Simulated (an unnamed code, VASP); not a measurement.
# AlRu: VASP beside the unnamed code, part 2 of 2

One calculation is typed for both programs; each brings its own data sets. How far apart do they land? The cell is taken from a series of runs on this material, whose earlier steps may have relaxed, scaled, displaced or heated it; both programs get it as it stands.

VASP 6.6.1 and the unnamed code.

So far: Starting point; VASP: zone-centre phonons, LDA.

## Step 3: unnamed code: zone-centre phonons, LDA

Level of this step: the unnamed code beside VASP: Kohn-Sham DFT, plane waves, LDA (unnamed code).

The unnamed code runs on its PAW soft_1 files.

The same cell, functional (in two slightly different forms), mesh and smearing now go to the unnamed code, which takes its cutoff from its data sets.

The input, input.yaml:

```yaml
crystal:
  lattice:
    - [2.9241019783, 0.0, 0.0]
    - [0.0, 2.9241019783, 0.0]
    - [0.0, 0.0, 2.9829340579]
  atoms:
    - { symbol: Al, position: [0.0, 0.0, 0.0] }
    - { symbol: Ru, position: [0.5, 0.5, 0.5] }
kpoints:
  mp_grid: { grid: [16, 16, 16] }
hamiltonian:
  xc: lda
  pseudopotentials: { kind: paw, paw: { folder: soft_1 }, xc_functional: pbe }
scf:
  occupations: { method: methfessel_paxton, width: 0.2 }
output:
  eigenvalues: true
phonons:
  method: dfpt
```

Started as:

```
$ dft run input.yaml --threads 4 --pin off --max-ram 10240MiB --backend cpu --events-out ev --progress --plain --runs-dir out
```

Numbers of over 12 decimals in the logs are rounded to 6 here.

Output:

```text
zone centre: on kpoints.mp_grid the ground state, and the responses unless they are solved on pairs of k-points, stand on 729 of the mesh's 4096 k-points, reduced under 8 symmetry operations, with k and −k counted as one. Each operation leaves every solved displacement unchanged or reverses it
Engine: dft, aarch64-unknown-linux-gnu
Pseudopotentials: kind: paw
Pseudopotential: Al, paw, valence charge 3, recommended cutoff 420 eV (normal), soft_1/Al.paw
Pseudopotential: Ru, paw, valence charge 16, recommended cutoff 420 eV (normal), soft_1/Ru.paw
Functional definition: SPW92
  exchange = slater_x
  correlation = pw_c
Crystal: 2 atoms, lattice volume = 25.505 Å³
Basis set: ecut = 420 eV, 485 PW (Γ), exchange–correlation on 40×40×40 points (8 copies of the dense FFT grid, shifted against one another)
Bands: 14, of which v1, the nominal top of the filled ones, is band 10 counted from 1 (9 counted from 0)
Symmetry: 16 space group operations
k-points: 729 of 4096 (irreducible under 8 space group operations)
Non-local potential: Al, projectors of the file, l = 0: 2, l = 1: 2, l = 2: 1
Non-local potential: Ru, projectors of the file, l = 0: 3, l = 1: 2, l = 2: 2, l = 3: 1
PAW form: soft (Blöchl's): semilocal exchange-correlation on the pseudo side does not see the compensation charge
PAW frozen core: Al, regenerated for the run's functional, and the local potential with it (the file was generated under x = pbe(κ = 0.804, μ = 0.219515), c = pbe(β = 0.066725))
PAW frozen core: Ru, regenerated for the run's functional, and the local potential with it (the file was generated under x = pbe(κ = 0.804, μ = 0.219515), c = pbe(β = 0.066725))
PAW one-centre angular grid: Al, 110 points (default); XC on 64 Gauss nodes
PAW one-centre angular grid: Ru, 590 points (default); XC on 64 Gauss nodes
Initial density: superposition of atomic densities (chi_scale 0.1, normalization cell, long waves kept (reshape's long-wave potential 0.00 eV rms))
Initial wavefunctions: pseudopotential atomic-orbital guess
Functional: x = slater, c = lda
SCF iter   1: F=—  HF=-6273.549057 eV  |F-HF|=—  |Δ(HF+E_count)|=         —  Δρ=1.18e-1  dr2=4.11e0  ethr=3.10e-3  ⟨swp⟩=4.8  Hψ=50078  notcnv=0
preconditioner: auto → none  [metal: Δε(μ)=0.015 eV  Ē_g=9.131 eV  σ=0.200 eV  W_gap=0.06  n_scr=6 (ndim 8)  ℏωp=24.4 eV  f_vac=0.000  D(μ)=1.33/eV (n_scr^D=18)  sad-step TF]
SCF iter   2: F=—  HF=-6272.854881 eV  |F-HF|=—  |Δ(HF+E_count)|=   6.94e-1  S|Δr|=    0.00e0  Δρ=6.94e-2  dr2=1.50e0  ethr=3.10e-3  ⟨swp⟩=2.9  Hψ=23166  notcnv=0  defer=58
SCF iter   3: F=—  HF=-6272.492734 eV  |F-HF|=—  |Δ(HF+E_count)|=   3.62e-1  S|Δr|=    0.00e0  Δρ=4.00e-3  dr2=4.18e-3  ethr=3.10e-3  ⟨swp⟩=2.0  Hψ=16747  notcnv=0  defer=58
SCF iter   4: F=—  HF=-6272.492376 eV  |F-HF|=—  |Δ(HF+E_count)|=   3.58e-4  S|Δr|=    0.00e0  Δρ=5.05e-4  dr2=1.99e-5  ethr=2.20e-5  ⟨swp⟩=1.2  Hψ=16175  notcnv=0  defer=58
SCF iter   5: F=—  HF=-6272.492388 eV  |F-HF|=—  |Δ(HF+E_count)|=   1.15e-5  S|Δr|=    0.00e0  Δρ=7.93e-5  dr2=8.94e-7  ethr=1.05e-7  ⟨swp⟩=2.4  Hψ=16320  notcnv=0  defer=58
SCF iter   6: F=—  HF=-6272.492388 eV  |F-HF|=—  |Δ(HF+E_count)|=   4.29e-7  S|Δr|=    0.00e0  Δρ=2.80e-5  dr2=1.42e-7  ethr=4.71e-9  ⟨swp⟩=2.0  Hψ=16231  notcnv=0  defer=58
SCF iter   7: F=—  HF=-6272.492388 eV  |F-HF|=—  |Δ(HF+E_count)|=   5.29e-8  S|Δr|=    0.00e0  Δρ=4.43e-6  dr2=3.41e-9  ethr=7.47e-10  ⟨swp⟩=2.3  Hψ=16670  notcnv=0  defer=58
SCF iter   8: F=—  HF=-6272.492388 eV  |F-HF|=—  |Δ(HF+E_count)|=   1.11e-9  S|Δr|=    0.00e0  Δρ=3.10e-7  dr2=1.68e-11  ethr=1.79e-11  ⟨swp⟩=2.7  Hψ=16388  notcnv=0  defer=58
SCF iter   9: F=-6272.492388 eV  HF=-6272.492388 eV  |F-HF|=9.09e-13  |Δ(HF+E_count)|=  8.19e-12  S|Δr|=    0.00e0  Δρ=3.25e-8  dr2=1.23e-13  ethr=1.00e-12  ⟨swp⟩=5.5  Hψ=38945  notcnv=0
SCF 1 converged in 9 iterations: F = -6272.492388 eV  dr2 = 1.23e-13
  greatest PAW one-centre occupation: 1.000 electrons in one spin orbital (limit 2), on the Ru atom at site 1 (counted from 0), in its partial waves of l = 0
DFPT response loops at Γ: preconditioner auto → Kerker (q_TF=auto, 2.598 Å⁻¹) (partly filled bands, converged f_vac=0.000); β = 1.00, the filter's whole step (`scf.mixing.beta` (0.50) is not read by the response loops under this deck's `scf.mixing.preconditioner`; to damp them name `kerker` or `kerker_dos`, under which they read `scf.mixing.beta`, and type it under 1.00, their step now; both keys bind the ground state too); Broyden in place of MSR1
SCF converged after 9 iterations
Stability not checked: this state was not tested for a lower state beside it, because cold or Methfessel-Paxton smearing, or corrected tetrahedra, fill the levels in a way that the test cannot read (fill_not_monotonic; see scf.lower_state_search)
Free energy (F): -6272.492388 eV
Harris-Foulkes:  -6272.492388 eV  (|F-HF|=9.09e-13)
Internal energy: -6272.491053 eV  (E = F + TS)
E sigma→0 (E₀):  -6272.492054 eV
Entropy (-TS):   -0.001335 eV (-0.667 meV/atom)
Fermi energy:    16.697945 eV
--- Per-component energies (eV) ---
  E_band       = -110.061040
  E_kinetic    = 490.900614
  E_local      = -1771.322064  (includes V_loc(G=0)·N_el)
  E_nonlocal   = 432.023845
  E_hartree    = 641.014534
  E_xc         = -209.343510
  E_vxc        = -247.735065  (∫ρ·V_xc dr)
  E_paw        = -3829.191276  (= ΣΔE_a)
  E_vpaw       = -295.958057  (= ΣTr[D̂ρ^β])
  E_aug_tail   = 0.000608  (compensation charges beyond the density's cutoff)
  E_ewald      = -2027.201206
  E_core_change = 0.627401  (= ΣΔE_core)
  E_smearing   = -0.001335  (= −TS)
  E_closure    = 0.000000  (closes the sum)
  Σ components = -6272.492388   (vs F -6272.492388, Δ=0.00e0)
--- Band table (eV; the first three rows and the last of 729) ---
  k-point 0: bands = [... 6 lower, 12.8231, 16.8417, 16.8417, 16.9740, 22.5331, 23.1517, 23.1517, 27.8995]
  k-point 1: bands = [... 6 lower, 12.8494, 16.7479, 16.7479, 16.9833, 22.1887, 23.3044, 23.3044, 27.7066]
  k-point 2: bands = [... 6 lower, 12.9255, 16.4994, 16.4994, 17.0097, 21.3905, 23.7291, 23.7291, 27.1961]
  k-point 728: bands = [... 6 lower, 11.8024, 18.3375, 18.4979, 19.4707, 20.8246, 20.9585, 20.9585, 25.6166]
--- Phonons (Γ-DFPT): 4 representative perturbations + reference, on 729 of 4096 k-points (Σ response iterations 12) ---
  k mesh reduced under 8 symmetry operations, with k and −k counted as one. Each operation leaves every solved displacement unchanged or reverses it
  ASR residual: 3.049e-5 → 0.000e0 eV/Å²; symmetrization residual: 2.161e-6 eV/Å²
  ASR residual per site (eV/Å²): 9.87e-6 3.05e-5
  Γ frequencies (cm⁻¹): 0.00 0.00 0.00 330.04 330.04 335.06
  non-analytic LO–TO correction: not included (Born effective charges unavailable; polar crystals: no LO–TO splitting at Γ)
```

The job ended after 18 s (4 threads of Arm Neoverse V2, shared host; peak memory 0.93 GiB).

## Step 4: Comparison

Known differences besides the potentials themselves: the data sets hold 19 valence electrons in the unnamed code (on its PAW soft_1 files) and 17 in VASP; the cutoff is 420 eV in the unnamed code and 500 eV in VASP; VASP's log shows a relativistic correction to its local exchange, the unnamed code's none. Total energies have different zeros and are not compared.

Compared:

| quantity | unnamed code | VASP | difference |
| --- | --- | --- | --- |
| optical mode 1 to 2 (cm⁻¹) | 330.0 | 332.4 | -0.70 % |
| optical mode 3 (cm⁻¹) | 335.1 | 337.5 | -0.72 % |

Modes are paired by rising frequency, not by their patterns, so a pair may set unlike modes beside each other; they are those without the splitting of longitudinal modes.

## Step 5: What came out

```
r.m.s. difference of the optical zone-centre modes, each program's sorted by frequency (zone-centre phonons, LDA) : 2.4 cm⁻¹
difference in optical mode 3 (zone-centre phonons, LDA)                                                           : -0.7 %
```

In words: The r.m.s. difference of the optical zone-centre modes, each program's sorted by frequency is 2.4 cm⁻¹ (zone-centre phonons, LDA). The data sets hold unlike numbers of valence electrons (19 in the unnamed code and 17 in VASP), so part of the differences may come from the potentials. Among the rows given in per cent, the largest difference of the zone-centre phonons, LDA pair is in optical mode 3, -0.7 %. How closely two codes agree says nothing of how well the functional describes the real material.

[Lines on the potential files, build, host, timing and source positions are cut from VASP's logs without a mark.]

[Logs are printed without paths, hosts, clocks, repeated set-up lines and the standing remarks that a program may print on its own settings, such as how far it seeks lower states.]

[Hosts, paths, dates, database ids (printed as entryN), source tags and the programs' standing remarks are cut or masked in the printed files.]

[VASP runs that did not converge can be left out without a line of their own.]
